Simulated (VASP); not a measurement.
# ZnGeAs2 (P-4m2) in VASP: notebook

The runs below take ZnGeAs2 through single point, with r2SCAN.

All numbers are computed with VASP 6.6.1; they aren't measurements. Logs are shortened: lines on timing, memory, paths and dates and some standing lists are left out, and cuts for length are marked.

### 1 The cell of the first run

The structure is tetragonal, space group P-4m2 (No. 115). The conventional cell has a = 3.981 Å, b = 3.981 Å, c = 5.685 Å, α = 90.00°, β = 90.00°, γ = 90.00°. Within 3.2 Å of Zn (site symmetry -4m2) lie 4 As at 2.42 Å. Within 3.3 Å of Ge (site symmetry -4m2) lie 4 As at 2.47 Å. As (site symmetry 2mm) has 2 Zn at 2.42 Å and 2 Ge at 2.47 Å within 3.2 Å.

### 2 Single point, r2SCAN

POSCAR reads:

```
ZnGeAs2
1.0
    3.9805889375      0.0000000000      0.0000000000
    0.0000000000      3.9805889375      0.0000000000
    0.0000000000      0.0000000000      5.6850649641
Zn Ge As
1 1 2
Direct
    0.5000000000      0.5000000000      0.0000000000
    0.0000000000      0.0000000000      0.5000000000
    0.5000000000      0.0000000000      0.7564856877
    0.0000000000      0.5000000000      0.2435143123
```

INCAR.step1 reads:

```
PREC     = Accurate       # precision mode
ENCUT    = 520            # plane-wave cutoff, eV
ISMEAR   = 0              # smearing method
SIGMA    = 0.1            # smearing width, eV
LREAL    = False          # projectors in reciprocal space
LASPH    = True           # aspherical terms in the spheres
NELM     = 80             # most SCF steps
NBANDS   = 26             # bands
GGA      = PE             # functional
ALGO     = Normal         # electronic algorithm
EDIFF    = 1E-4           # SCF threshold, eV
LWAVE    = True           # write WAVECAR
LCHARG   = False          # write CHGCAR
```

INCAR.step2 reads:

```
PREC     = Accurate       # precision mode
ENCUT    = 520            # plane-wave cutoff, eV
EDIFF    = 1E-6           # SCF threshold, eV
ISMEAR   = 0              # smearing method
SIGMA    = 0.1            # smearing width, eV
LREAL    = False          # projectors in reciprocal space
LASPH    = True           # aspherical terms in the spheres
NELM     = 80             # most SCF steps
ALGO     = Normal         # electronic algorithm
ISIF     = 2              # what is computed and relaxed
LWAVE    = False          # write WAVECAR
LCHARG   = True           # write CHGCAR
METAGGA  = R2SCAN         # meta-GGA
LMIXTAU  = True         
LELF     = True           # ELF
LVHAR    = True         
NBANDS   = 26             # bands
ISTART   = 1
```

KPOINTS reads:

```
Automatic mesh
0
Gamma
  10 10 8
```

Potentials or basis: VASP PAW PBE potentials, release 64 (Zn, Ge_d, As).

On the command line:

```sh
$ cat potpaw_PBE.64/Zn/POTCAR potpaw_PBE.64/Ge_d/POTCAR potpaw_PBE.64/As/POTCAR > POTCAR
$ cp INCAR.step1 INCAR
$ mpirun -np 1 vasp_std > vasp.out
$ cp INCAR.step2 INCAR
$ mpirun -np 1 vasp_std > vasp.out
```

OUTCAR:

```text
PREC = Accurate
   ENCUT = 520
   EDIFF = 1E-6
   ISMEAR = 0
   LREAL = False
   LASPH = True
   NELM = 80
   ISIF = 2
   METAGGA = R2SCAN
   ISTART = 1

 ion  position               nearest neighbor table
   1  0.500  0.500  0.000-   3 2.42   4 2.42   3 2.42   4 2.42
   2  0.000  0.000  0.500-   3 2.47   4 2.47   4 2.47   3 2.47
   3  0.500  0.000  0.756-   1 2.42   1 2.42   2 2.47   2 2.47
   4  0.000  0.500  0.244-   1 2.42   1 2.42   2 2.47   2 2.47

  LATTYP: Found a simple tetragonal cell.
 ALAT       =     3.9805889375
 C/A-ratio  =     1.4281969461

  Lattice vectors:

 A1 = (   3.9805889375,   0.0000000000,   0.0000000000)
 A2 = (   0.0000000000,   3.9805889375,   0.0000000000)
 A3 = (   0.0000000000,   0.0000000000,   5.6850649641)

Analysis of symmetry for initial positions (statically):
=====================================================================
 Subroutine PRICEL returns:
 Original cell was already a primitive cell.

 Routine SETGRP: Setting up the symmetry group for a
 simple tetragonal supercell.

 Subroutine GETGRP returns: Found  8 space group operations
 (whereof  8 operations were pure point group operations)
 out of a pool of 16 trial point group operations.

The static configuration has the point symmetry D_2d.

Analysis of symmetry for dynamics (positions and initial velocities):
=====================================================================
 Subroutine PRICEL returns:
 Original cell was already a primitive cell.

 Routine SETGRP: Setting up the symmetry group for a
 simple tetragonal supercell.

 Subroutine GETGRP returns: Found  8 space group operations
 (whereof  8 operations were pure point group operations)
 out of a pool of 16 trial point group operations.

The dynamic configuration has the point symmetry D_2d.

 Subroutine INISYM returns: Found  8 space group operations
 (whereof  8 operations are pure point group operations),
 and found     1 'primitive' translations

----------------------------------------------------------------------------------------

                                     Primitive cell

  volume of cell :      90.0804

  direct lattice vectors                    reciprocal lattice vectors
     3.980588937  0.000000000  0.000000000     0.251219107  0.000000000  0.000000000
     0.000000000  3.980588937  0.000000000     0.000000000  0.251219107  0.000000000
     0.000000000  0.000000000  5.685064964     0.000000000  0.000000000  0.175899485

  length of vectors
     3.980588937  3.980588937  5.685064964     0.251219107  0.251219107  0.175899485

  position of ions in fractional coordinates (direct lattice)
     0.500000000  0.500000000  0.000000000
     0.000000000  0.000000000  0.500000000
     0.500000000  0.000000000  0.756485688
     0.000000000  0.500000000  0.243514312

  ion indices of the primitive-cell ions
   primitive index   ion index
                 1           1
                 2           2
                 3           3
                 4           4

----------------------------------------------------------------------------------------

 KPOINTS: Automatic mesh

Automatic generation of k-mesh.
 Grid dimensions read from file:
 generate k-points for:   10   10    8

 Generating k-lattice:

  Cartesian coordinates                     Fractional coordinates (reciprocal lattice)
     0.025121911  0.000000000  0.000000000     0.100000000  0.000000000  0.000000000
     0.000000000  0.025121911  0.000000000     0.000000000  0.100000000  0.000000000
     0.000000000  0.000000000  0.021987436     0.000000000  0.000000000  0.125000000

  Length of vectors
     0.025121911  0.025121911  0.021987436

  Shift w.r.t. Gamma in fractional coordinates (k-lattice)
     0.000000000  0.000000000  0.000000000

 Subroutine IBZKPT returns following result:
 ===========================================

 Found    105 irreducible k-points:

 Following reciprocal coordinates:
            Coordinates               Weight
  0.000000  0.000000  0.000000      1.000000
  0.100000  0.000000  0.000000      4.000000
  0.200000  0.000000  0.000000      4.000000
  0.300000  0.000000  0.000000      4.000000
  0.400000  0.000000  0.000000      4.000000
  0.500000  0.000000  0.000000      2.000000
[... 16 lines left out ...]
  0.100000  0.000000  0.125000      8.000000
  0.200000  0.000000  0.125000      8.000000
 [... further k-points ...]
   k-points           NKPTS =    105   k-points in BZ     NKDIM =    105   number of bands    NBANDS=     26
   number of dos      NEDOS =    301   number of ions     NIONS =      4
   total plane-waves  NPLWV =  37800
   dimension x,y,z NGX =    30 NGY =   30 NGZ =   42
   dimension x,y,z NGXF=    60 NGYF=   60 NGZF=   84
   ions per type =               1   1   2
   NGX,Y,Z   is equivalent  to a cutoff of  12.53, 12.53, 12.28 a.u.
   NGXF,Y,Z  is equivalent  to a cutoff of  25.06, 25.06, 24.56 a.u.
 SYSTEM =  unknown system
   PREC   = accura    normal or accurate (medium, high low for compatibility)
   ISTART =      1    job   : 0-new  1-cont  2-samecut
   ICHARG =      0    charge: 1-file 2-atom 10-const
   ISPIN  =      1    spin polarized calculation?
   LNONCOLLINEAR =      F non collinear calculations
   LSORBIT =      F    spin-orbit coupling
   LASPH  =      T    aspherical Exc in radial PAW
   ENCUT  =  520.0 eV  38.22 Ry    6.18 a.u.   7.40  7.40 10.57*2*pi/ulx,y,z
   NELM   =     80;   NELMIN=  2; NELMDL=  0     # of ELM steps
   EDIFF  = 0.1E-05   stopping-criterion for ELM
   LREAL  =      F    real-space projection
   EDIFFG = 0.1E-04   stopping-criterion for IOM
   NSW    =      0    number of steps for IOM
   IBRION =     -1    ionic relax: 0-MD 1-quasi-New 2-CG
   NFREE  =      0    steps in history (QN), initial steepest desc. (CG)
   ISIF   =      2    stress and relaxation
   ISYM   =      2    0-nonsym 1-usesym 2-fastsym
   POTIM  = 0.5000    time-step for ionic-motion
   TEBEG  =    0.0;   TEEND  =   0.0 temperature during run
   PSTRESS=    0.0 pullay stress
   NELECT =      36.0000    total number of electrons
   NUPDOWN=      -1.0000    fix difference up-down
   EMIN   =  10.00;   EMAX   =-10.00  energy-range for DOS
   EFERMI =   0.00;   METHOD = LEGACY
   ISMEAR =     0;   SIGMA  =   0.10  broadening in eV -4-tet -1-fermi 0-gaus
   EFERMI_NEDOS =   21; number of points for ismear=-14 and -15
   IALGO  =     38    algorithm
   IMIX   =      4    mixing-type and parameters
     AMIX     =   0.40;   BMIX     =  1.00
     AMIX_MAG =   1.60;   BMIX_MAG =  1.00
  volume/ion in A,a.u.               =      22.52       151.97
  Fermi-wavevector in a.u.,A,eV,Ry     =   1.205866  2.278756 19.784398  1.454112
  Thomas-Fermi vector in A             =   2.341550
   LORBIT       =      0    0 simple, 1 ext, 2 COOP (PROOUT), +10 PAW based schemes
   METAGGA = R2SCAN    functional components
   LHFCALC =     F    Hartree Fock is set to
   AEXX    =    0.0000 exact exchange contribution
   IVDW    =     0    specifies the selected vdW correction
   LEPSILON=     F    determine dielectric tensor
   LRPA    =     F    only Hartree local field effects (RPA)
 non-spin polarized calculation
 Gauss-broadening in eV      SIGMA  =   0.10
  energy-cutoff  :      520.00
  volume of cell :       90.08
 maximum number of plane-waves:      2461
 NGX is ok and might be reduce to    30
   NGX = 15   NGY = 15   NGZ = 21

 number of electron      36.0000010 magnetization

 Free energy of the ion-electron system (eV)
  ---------------------------------------------------
  ext. energy  EPLUGINS =         0.00000000
  ---------------------------------------------------
  free energy    TOTEN  =       -52.99821065 eV

  energy without entropy =      -52.99771088  energy(sigma->0) =      -52.99796076

 E-fermi :   3.4442     XC(G=0): -10.1941

 val. band max:        3.4270903032   @ k =   0.1000   0.0000   0.0000
 cond. band min:       3.4608813408   @ k =   0.0000   0.0000   0.0000
 fundamental gap:      0.0337910376
 Fermi energy:         3.4441882721

 k-point     1 :       0.0000    0.0000    0.0000
  band No.  band energies     occupation
      1     -22.4504      2.00000
      2     -22.4504      2.00000
      3     -22.4495      2.00000
      4     -22.4324      2.00000
      5     -22.4127      2.00000
      6     -10.3868      2.00000
[... 18 lines left out ...]
     25      11.4145      0.00000
     26      13.6851      0.00000

 k-point     2 :       0.1000    0.0000    0.0000
  band No.  band energies     occupation
      1     -22.4515      2.00000
      2     -22.4504      2.00000
      3     -22.4481      2.00000
      4     -22.4322      2.00000
      5     -22.4129      2.00000
      6     -10.3133      2.00000
[... 18 lines left out ...]
     25      11.7999      0.00000
     26      12.9956      0.00000

 k-point     3 :       0.2000    0.0000    0.0000
  band No.  band energies     occupation
      1     -22.4530      2.00000
      2     -22.4503      2.00000
      3     -22.4461      2.00000
      4     -22.4317      2.00000
      5     -22.4134      2.00000
      6     -10.0990      2.00000
[... 18 lines left out ...]
     25      12.1323      0.00000
     26      12.3863      0.00000

 k-point     4 :       0.3000    0.0000    0.0000
  band No.  band energies     occupation
      1     -22.4545      2.00000
      2     -22.4502      2.00000
      3     -22.4442      2.00000
      4     -22.4308      2.00000
      5     -22.4139      2.00000
      6      -9.7674      2.00000
[... 18 lines left out ...]
     25      11.5451      0.00000
     26      11.5522      0.00000
[... 496 lines left out ...]
      1     -22.4504      2.00000
      2     -22.4504      2.00000
      3     -22.4494      2.00000
      4     -22.4324      2.00000
      5     -22.4127      2.00000
      6     -10.3410      2.00000
[... 18 lines left out ...]
     25      11.7521      0.00000
     26      12.8325      0.00000

 k-point    23 :       0.1000    0.0000    0.1250
  band No.  band energies     occupation
      1     -22.4515      2.00000
      2     -22.4504      2.00000
      3     -22.4481      2.00000
      4     -22.4322      2.00000
      5     -22.4129      2.00000
      6     -10.2683      2.00000
[... 18 lines left out ...]
     25      12.0693      0.00000
     26      12.6726      0.00000

 k-point    24 :       0.2000    0.0000    0.1250
  band No.  band energies     occupation
      1     -22.4530      2.00000
      2     -22.4503      2.00000
      3     -22.4461      2.00000
      4     -22.4317      2.00000
      5     -22.4134      2.00000
      6     -10.0567      2.00000
[... 18 lines left out ...]
     25      11.5720      0.00000
     26      12.0215      0.00000

 [... further k-points ...]
[... 5 lines left out ...]
  --------------------------------------------------------------------------------------
  -------------------------------------------------------------------------------------
  Total        0.0645807      0.0645807      0.0783498      0.0000000      0.0000000      0.0000000
  in kB        1.1486375      1.1486375      1.3935373      0.0000000      0.0000000      0.0000000
  external PRESSURE =       1.2302708 kB  Pullay stress =       0.0000000 kB

 VOLUME and BASIS-vectors are now :
 -----------------------------------------------------------------------------
  energy-cutoff  :      520.00
  volume of cell :       90.08
      direct lattice vectors                 reciprocal lattice vectors
     3.980588937  0.000000000  0.000000000     0.251219107  0.000000000  0.000000000
     0.000000000  3.980588937  0.000000000     0.000000000  0.251219107  0.000000000
     0.000000000  0.000000000  5.685064964     0.000000000  0.000000000  0.175899485

 POSITION                                       TOTAL-FORCE (eV/Angst)
 -----------------------------------------------------------------------------------
      1.99029      1.99029      0.00000         0.000000      0.000000      0.000000
      0.00000      0.00000      2.84253         0.000000     -0.000000      0.000000
      1.99029      0.00000      4.30067         0.000000     -0.000000      0.010128
      0.00000      1.99029      1.38439         0.000000     -0.000000     -0.010128
 -----------------------------------------------------------------------------------
    total drift:                                0.000000      0.000000     -0.000000

  FREE ENERGIE OF THE ION-ELECTRON SYSTEM (eV)
  ---------------------------------------------------
  free  energy   TOTEN  =       -52.9982106485 eV

  energy  without entropy=      -52.9977108806  energy(sigma->0) =      -52.99796076
```

It took 5.7 min on 1 thread of Intel Xeon 6975P-C (Granite Rapids), shared host; peak memory 0.38 GiB.

What came out:

```yaml
Free_energy: -52.9982 eV
Pressure: 0.1 GPa
Largest_force: 0.010 eV/Å
Band_gap_on_the_k_mesh: zero (bands 18 and 19 overlap by 0.19 eV)
```

Forces on the atoms (eV/Å):
```
Zn   0.000  0.000  0.000
Ge   0.000  0.000  0.000
As   0.000  0.000  0.010
As   0.000  0.000 -0.010
```

Levels at points of the mesh, in eV from the Fermi level:
```csv
k point,band 15,band 16,band 17,band 18,band 19,band 20,band 21,band 22
"(0.00, 0.00, 0.00)",-3.32,-0.25,-0.15,0.02,0.02,1.07,2.73,3.42
"(0.50, 0.00, 0.00)",-3.99,-3.64,-2.38,-0.66,1.38,4.34,4.37,4.74
"(0.50, 0.50, 0.00)",-4.09,-3.14,-3.14,-2.13,0.78,1.44,1.44,2.74
"(0.00, 0.00, 0.50)",-2.78,-2.78,-1.30,-1.30,1.14,1.45,3.94,4.44
"(0.50, 0.00, 0.50)",-2.34,-1.92,-1.07,-0.56,-0.17,2.27,3.71,3.95
"(0.50, 0.50, 0.50)",-4.52,-3.81,-3.81,-3.22,3.23,4.32,4.32,5.30
```

Caveat: semilocal functionals underestimate gaps, and a narrow one can read as zero; the PAW data sets were made with another functional, which shifts forces and pressure a little.

### 3 Single point, r2SCAN (23.20 Å³/atom)

This run uses another cell than the first one, of 23.20 Å³/atom.

POSCAR reads:

```
ZnGeAs2
1.0
    4.0216511647      0.0000000000      0.0000000000
    0.0000000000      4.0216511647      0.0000000000
    0.0000000000      0.0000000000      5.7366522603
Zn Ge As
1 1 2
Direct
    0.5000000000      0.5000000000      0.0000000000
    0.0000000000      0.0000000000      0.5000000000
    0.5000000000      0.0000000000      0.7562046541
    0.0000000000      0.5000000000      0.2437953459
```

INCAR.step1 reads:

```
PREC = Accurate
ENCUT = 520
ISMEAR = 0
SIGMA = 0.1
LREAL = F
LASPH = T
NELM = 60
NBANDS = 26
GGA = PE
ALGO = Normal
EDIFF = 1E-4
LWAVE = T
LCHARG = F
```

INCAR.step2 reads:

```
PREC = Accurate
ENCUT = 520
EDIFF = 1E-6
ISMEAR = 0
SIGMA = 0.1
LREAL = F
LASPH = T
NELM = 60
ALGO = Normal
ISIF = 2
LWAVE = F
LCHARG = T
METAGGA = R2SCAN
LMIXTAU = T
LELF = T
LVHAR = T
NBANDS = 26
ISTART = 1
```

KPOINTS reads:

```
regular mesh
0
Gamma
  10 10 8
```

Potentials or basis: VASP PAW PBE potentials, release 64 (Zn, Ge_d, As).

On the command line:

```sh
$ cat potpaw_PBE.64/Zn/POTCAR potpaw_PBE.64/Ge_d/POTCAR potpaw_PBE.64/As/POTCAR > POTCAR
$ cp INCAR.step1 INCAR
$ mpirun -np 1 vasp_std > vasp.out
$ cp INCAR.step2 INCAR
$ mpirun -np 1 vasp_std > vasp.out
```

It took 6.4 min on 1 thread of Intel Xeon 6975P-C (Granite Rapids), shared host; peak memory 0.4 GiB.

It converged, with:

```yaml
Free_energy: -52.9831 eV
Pressure: -1.8 GPa
Largest_force: 0.014 eV/Å
Band_gap_on_the_k_mesh: zero (bands 18 and 19 overlap by 0.24 eV)
```

Forces in eV/Å, atoms in the order of the input:
```
Zn   0.000  0.000  0.000
Ge   0.000  0.000  0.000
As   0.000  0.000  0.014
As   0.000  0.000 -0.014
```

Levels at points of the mesh, in eV from the Fermi level:
```tsv
k point	band 15	band 16	band 17	band 18	band 19	band 20	band 21	band 22
(0.00, 0.00, 0.00)	-3.21	-0.27	-0.25	0.02	0.02	1.11	2.68	3.42
(0.50, 0.00, 0.00)	-3.84	-3.52	-2.31	-0.63	1.32	4.30	4.32	4.65
(0.50, 0.50, 0.00)	-3.96	-3.03	-3.03	-2.03	0.80	1.50	1.50	2.77
(0.00, 0.00, 0.50)	-2.69	-2.69	-1.23	-1.23	1.16	1.42	3.94	4.36
(0.50, 0.00, 0.50)	-2.27	-1.87	-1.03	-0.53	-0.22	2.20	3.70	3.95
(0.50, 0.50, 0.50)	-4.38	-3.66	-3.66	-3.08	3.13	4.29	4.29	5.29
```

Caveat: semilocal functionals underestimate gaps, and a narrow one can read as zero; the PAW data sets were made with another functional, which shifts forces and pressure a little.

The gap in the log of VASP goes by the Fermi energy; the results here count the filled bands.